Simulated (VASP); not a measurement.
# YRh (Pm-3m) in VASP: further runs, part 2 of 2

VASP 6.6.1. Earlier steps stand in the parts before.

**3. Relaxation of cell and atoms, PBEsol, target pressure 4 GPa, at which the enthalpy is minimised**

This run uses another cell than the first one, of 19.36 Å³/atom, 0.979 times its volume.

Input file INCAR:

```
  PREC = Accurate
  ENCUT = 600
  EDIFF = 1E-6
  ISMEAR = -1
  SIGMA = 0.08
  LREAL = False
  LASPH = True
  NELM = 60
  ALGO = Normal
  ISIF = 3
  LWAVE = False
  LCHARG = False
  GGA = PS
  IBRION = 2
  NSW = 100
  EDIFFG = -0.002
  PSTRESS = 40.0
```

Input file KPOINTS:

```
regular mesh
0
Gamma
  14 14 14
```

Input file POSCAR:

```
YRh
1.0
    3.3833165808      0.0000000000      0.0000000000
    0.0000000000      3.3833165808      0.0000000000
    0.0000000000      0.0000000000      3.3833165808
Y Rh
1 1
Direct
    0.5000000000      0.5000000000      0.5000000000
    0.0000000000      0.0000000000      0.0000000000
```

Potentials or basis: VASP PAW PBE potentials, release 64 (Y_sv, Rh_pv).

The run is started by

```sh
cat potpaw_PBE.64/Y_sv/POTCAR potpaw_PBE.64/Rh_pv/POTCAR > POTCAR
mpirun -np 1 vasp_std > vasp.out
```

Run time: 5.4 min. Hardware: 1 thread of Oxide Virtual Turin-like, shared host; peak memory 0.24 GiB.

Results (log left out):

```
Free energy                                            : -16.5676 eV
Relaxed volume                                         : 18.75 Å³/atom
Relaxed cell                                           : a = 3.347 Å, b = 3.347 Å, c = 3.347 Å, α = 90.00°, β = 90.00°, γ = 90.00°
Space group after relaxing (to 0.05 Å)                 : Pm-3m (No. 221)
Energy change on relaxing (the enthalpy is what falls) : +7.1 meV/atom
Ionic steps                                            : 6
Pressure after relaxing                                : 4.0 GPa
Band gap on the k mesh                                 : zero (band 13 reaches 7.38 eV, above the bottom of band 14 at 6.45 eV)
```

The path:
| step | energy change (eV) | largest force (eV/Å) | pressure (GPa) | volume (Å³) |
| --- | --- | --- | --- | --- |
| 1 | 0.0000 | 0.0000 | -0.19 | 38.73 |
| 2 | 0.0820 | 0.0000 | 10.30 | 35.96 |
| 3 | 0.0138 | 0.0000 | 3.91 | 37.51 |
| 4 | 0.0144 | 0.0000 | 4.04 | 37.49 |
| 5 | 0.0138 | 0.0000 | 3.94 | 37.51 |
| 6 | 0.0141 | 0.0000 | 4.00 | 37.50 |

Final structure:
```yaml
crystal:
  lattice:
    - [3.34713, 0.00000, 0.00000]
    - [0.00000, 3.34713, 0.00000]
    - [0.00000, 0.00000, 3.34713]
  atoms:
    - { symbol: Y, position: [0.50000, 0.50000, 0.50000] }
    - { symbol: Rh, position: [0.00000, 0.00000, 0.00000] }
```

Levels at points of the mesh, in eV from the Fermi level:
```tsv
k point	band 9	band 10	band 11	band 12	band 13	band 14	band 15	band 16	band 17
(0.00, 0.00, 0.00)	-4.22	-4.22	-1.78	-1.78	-1.78	2.30	2.30	6.25	6.25
(0.50, 0.00, 0.00)	-3.14	-2.56	-1.91	-1.91	-1.42	0.27	0.54	2.37	2.37
(0.50, 0.50, 0.00)	-4.01	-2.83	-2.83	-0.71	0.26	1.98	1.98	3.04	5.69
(0.50, 0.50, 0.50)	-2.52	-2.52	-1.15	-1.15	-1.15	-0.66	-0.66	5.24	7.24
```

Caveat: the cell is relaxed towards a set pressure, so the enthalpy falls and the energy may rise; the PAW data sets were made with another functional, which shifts forces and pressure a little.

**4. Relaxation of cell and atoms, PBEsol, target pressure 7 GPa, at which the enthalpy is minimised**

This run uses another cell than the first one, of 19.36 Å³/atom, 0.979 times its volume.

Input file INCAR:

```
SYSTEM = YRh
PREC = Accurate
ENCUT = 600
EDIFF = 1E-6
ISMEAR = -1
SIGMA = 0.08
LREAL = .False.
LASPH = .True.
NELM = 60
ALGO = Normal
ISIF = 3
LWAVE = .False.
LCHARG = .False.
GGA = PS
IBRION = 2
NSW = 100
EDIFFG = -0.002
PSTRESS = 70.0
```

Input file KPOINTS:

```
Automatic mesh
0
Gamma
  14 14 14
  0 0 0
```

POSCAR is that of step 3.

The run is started by

```sh
cat potpaw_PBE.64/Y_sv/POTCAR potpaw_PBE.64/Rh_pv/POTCAR > POTCAR
mpirun -np 1 vasp_std > vasp.out
```

Run time: 3.6 min. Hardware: 1 thread of Oxide Virtual Turin-like, shared host; peak memory 0.24 GiB.

The run converged. Its results:

```yaml
Free_energy: -16.5414 eV
Relaxed_volume: 18.36 Å³/atom
Relaxed_cell: a = 3.324 Å, b = 3.324 Å, c = 3.324 Å, α = 90.00°, β = 90.00°, γ = 90.00°
Space_group_after_relaxing_to_0.05_Å: Pm-3m (No. 221)
Energy_change_on_relaxing_the_enthalpy_is_what_falls: +20.2 meV/atom
Ionic_steps: 4
Pressure_after_relaxing: 7.0 GPa
Band_gap_on_the_k_mesh: zero (band 13 reaches 7.60 eV, above the bottom of band 14 at 6.65 eV)
```

The path:
```
step  energy change (eV)  largest force (eV/Å)  pressure (GPa)  volume (Å³)
   1              0.0000                0.0000           -0.19        38.73
   2              0.2611                0.0000           20.30        34.06
   3              0.0387                0.0000            6.85        36.77
   4              0.0404                0.0000            7.00        36.73
```

Final structure:
```xyz
2
Lattice="3.3241 0.0000 0.0000 0.0000 3.3241 0.0000 0.0000 0.0000 3.3241" Properties=species:S:1:pos:R:3 pbc="T T T"
Y     1.6620    1.6620    1.6620
Rh    0.0000    0.0000    0.0000
```

Levels at points of the mesh, in eV from the Fermi level:
| k point | band 10 | band 11 | band 12 | band 13 | band 14 | band 15 | band 16 | band 17 |
| --- | --- | --- | --- | --- | --- | --- | --- | --- |
| (0.00, 0.00, 0.00) | -4.36 | -1.84 | -1.84 | -1.84 | 2.32 | 2.32 | 6.36 | 6.36 |
| (0.50, 0.00, 0.00) | -2.60 | -1.97 | -1.97 | -1.47 | 0.21 | 0.57 | 2.37 | 2.37 |
| (0.50, 0.50, 0.00) | -2.93 | -2.93 | -0.74 | 0.26 | 2.05 | 2.05 | 3.07 | 5.80 |
| (0.50, 0.50, 0.50) | -2.57 | -1.21 | -1.21 | -1.21 | -0.68 | -0.68 | 5.35 | 7.37 |

Caveat: the cell is relaxed towards a set pressure, so the enthalpy falls and the energy may rise; the PAW data sets were made with another functional, which shifts forces and pressure a little.

**5. Relaxation of cell and atoms, PBEsol, target pressure 10 GPa, at which the enthalpy is minimised**

This run uses another cell than the first one, of 19.36 Å³/atom, 0.979 times its volume.

Input file INCAR:

```
SYSTEM = YRh
PREC = Accurate
ENCUT = 600
EDIFF = 1E-6
ISMEAR = -1
SIGMA = 0.08
LREAL = .FALSE.
LASPH = .TRUE.
NELM = 100
ALGO = Normal
ISIF = 3
LWAVE = .FALSE.
LCHARG = .FALSE.
GGA = PS
IBRION = 2
NSW = 100
EDIFFG = -0.002
PSTRESS = 100.0
```

Input file KPOINTS:

```
Automatic mesh
0
G
  14 14 14
  0 0 0
```

POSCAR is that of step 4.

The run is started by

```sh
cat potpaw_PBE.64/Y_sv/POTCAR potpaw_PBE.64/Rh_pv/POTCAR > POTCAR
mpirun -np 1 vasp_std > vasp.out
```

Wall time 5.8 min (1 thread of Oxide Virtual Turin-like, shared host); peak memory 0.24 GiB.

It converged, with:

| Item | Value |
| --- | --- |
| Free energy | -16.5047 eV |
| Relaxed volume | 18.02 Å³/atom |
| Relaxed cell | a = 3.303 Å, b = 3.303 Å, c = 3.303 Å, α = 90.00°, β = 90.00°, γ = 90.00° |
| Space group after relaxing (to 0.05 Å) | Pm-3m (No. 221) |
| Energy change on relaxing (the enthalpy is what falls) | +38.5 meV/atom |
| Ionic steps | 7 |
| Pressure after relaxing | 10.0 GPa |
| Band gap on the k mesh | zero (band 13 reaches 7.82 eV, above the bottom of band 14 at 6.84 eV) |

Step by step:
| step | energy change (eV) | largest force (eV/Å) | pressure (GPa) | volume (Å³) |
| --- | --- | --- | --- | --- |
| 1 | 0.0000 | 0.0000 | -0.19 | 38.73 |
| 2 | 0.5611 | 0.0000 | 32.78 | 32.23 |
| 3 | 0.0723 | 0.0000 | 9.65 | 36.11 |
| 4 | 0.0765 | 0.0000 | 9.96 | 36.04 |
| 5 | 0.0798 | 0.0000 | 10.20 | 35.99 |
| 6 | 0.0734 | 0.0000 | 9.73 | 36.10 |
| 7 | 0.0771 | 0.0000 | 10.00 | 36.04 |

Final structure:
```
CELL_PARAMETERS angstrom
3.30304 0.00000 0.00000
0.00000 3.30304 0.00000
0.00000 0.00000 3.30304
ATOMIC_POSITIONS crystal
Y 0.50000 0.50000 0.50000
Rh 0.00000 0.00000 0.00000
```

Levels at points of the mesh, in eV from the Fermi level:
```
           k point  band 11  band 12  band 13  band 14  band 15  band 16
(0.00, 0.00, 0.00)    -1.90    -1.90    -1.90     2.33     2.33     6.46
(0.50, 0.00, 0.00)    -2.02    -2.02    -1.51     0.15     0.61     2.37
(0.50, 0.50, 0.00)    -3.02    -0.76     0.27     2.11     2.11     3.11
(0.50, 0.50, 0.50)    -1.27    -1.27    -1.27    -0.70    -0.70     5.45
```

Caveat: the cell is relaxed towards a set pressure, so the enthalpy falls and the energy may rise; the PAW data sets were made with another functional, which shifts forces and pressure a little.

**6. Relaxation of cell and atoms, PBEsol, target pressure 15 GPa, at which the enthalpy is minimised**

This run uses another cell than the first one, of 19.36 Å³/atom, 0.979 times its volume.

Input file INCAR:

```
ALGO = Normal
EDIFF = 1E-6
EDIFFG = -0.002
ENCUT = 600
GGA = PS
IBRION = 2
ISIF = 3
ISMEAR = -1
LASPH = T
LCHARG = F
LREAL = F
LWAVE = F
NELM = 100
NSW = 100
PREC = Accurate
PSTRESS = 150.0
SIGMA = 0.08
```

Input file KPOINTS:

```
k-points
0
Gamma
  14 14 14
```

POSCAR is that of step 5.

Potentials or basis: VASP PAW PBE potentials, release 64 (Y_sv, Rh_pv).

The run is started by

```sh
cat potpaw_PBE.64/Y_sv/POTCAR potpaw_PBE.64/Rh_pv/POTCAR > POTCAR
mpirun -np 1 vasp_std > vasp.out
```

Wall time 6.5 min (1 thread of Oxide Virtual Turin-like, shared host); peak memory 0.24 GiB.

Results (log left out):

| Quantity | Value |
| --- | --- |
| Free energy | -16.4250 eV |
| Relaxed volume | 17.50 Å³/atom |
| Relaxed cell | a = 3.271 Å, b = 3.271 Å, c = 3.271 Å, α = 90.00°, β = 90.00°, γ = 90.00° |
| Space group after relaxing (to 0.05 Å) | Pm-3m (No. 221) |
| Energy change on relaxing (the enthalpy is what falls) | +78.4 meV/atom |
| Ionic steps | 7 |
| Pressure after relaxing | 15.0 GPa |
| Band gap on the k mesh | zero (band 13 reaches 8.14 eV, above the bottom of band 14 at 7.13 eV) |

Step by step:
| step | energy change (eV) | largest force (eV/Å) | pressure (GPa) | volume (Å³) |
| --- | --- | --- | --- | --- |
| 1 | 0.0000 | 0.0000 | -0.19 | 38.73 |
| 2 | 1.3850 | 0.0000 | 60.18 | 29.32 |
| 3 | 0.1392 | 0.0000 | 13.98 | 35.20 |
| 4 | 0.1540 | 0.0000 | 14.85 | 35.04 |
| 5 | 0.1607 | 0.0000 | 15.22 | 34.97 |
| 6 | 0.1509 | 0.0000 | 14.67 | 35.07 |
| 7 | 0.1568 | 0.0000 | 15.00 | 35.01 |

Final structure:
```
Y Rh
1.0
     3.27137    0.00000    0.00000
     0.00000    3.27137    0.00000
     0.00000    0.00000    3.27137
Y Rh
1 1
Direct
  0.50000 0.50000 0.50000
  0.00000 0.00000 0.00000
```

Levels at points of the mesh, in eV from the Fermi level:
```csv
k point,band 10,band 11,band 12,band 13,band 14,band 15,band 16,band 17
"(0.00, 0.00, 0.00)",-4.70,-1.99,-1.99,-1.99,2.36,2.36,6.61,6.61
"(0.50, 0.00, 0.00)",-2.67,-2.10,-2.10,-1.59,0.05,0.68,2.36,2.36
"(0.50, 0.50, 0.00)",-3.16,-3.16,-0.79,0.27,2.21,2.21,3.16,6.04
"(0.50, 0.50, 0.50)",-2.69,-1.37,-1.37,-1.37,-0.74,-0.74,5.61,7.67
```

Caveat: the cell is relaxed towards a set pressure, so the enthalpy falls and the energy may rise; the PAW data sets were made with another functional, which shifts forces and pressure a little.

**7. The runs side by side**

| cell | gap on the mesh (eV) | pressure (GPa) |
| --- | --- | --- |
| relaxed from a = 3.407 Å, 2 atoms | none | 0.0 |
| relaxed to 4 GPa from a = 3.383 Å, 2 atoms | none | 4.0 |
| relaxed to 7 GPa from a = 3.383 Å, 2 atoms | none | 7.0 |
| relaxed to 10 GPa from a = 3.383 Å, 2 atoms | none | 10.0 |
| relaxed to 15 GPa from a = 3.383 Å, 2 atoms | none | 15.0 |

Alike in all rows: task relaxation of cell and atoms; level PBEsol; potentials or basis VASP PAW PBE potentials, release 64 (Y_sv, Rh_pv); no spin polarisation; k mesh 14 × 14 × 14; cutoff (eV) 600; smearing fermi-dirac 0.08 eV.

Caveats: the PAW data sets were made with another functional, which shifts forces and pressure a little; the cell is relaxed towards a set pressure, so the enthalpy falls and the energy may rise (some runs).

Total energies depend on the potentials used, so only differences within one code and one set of settings carry meaning.
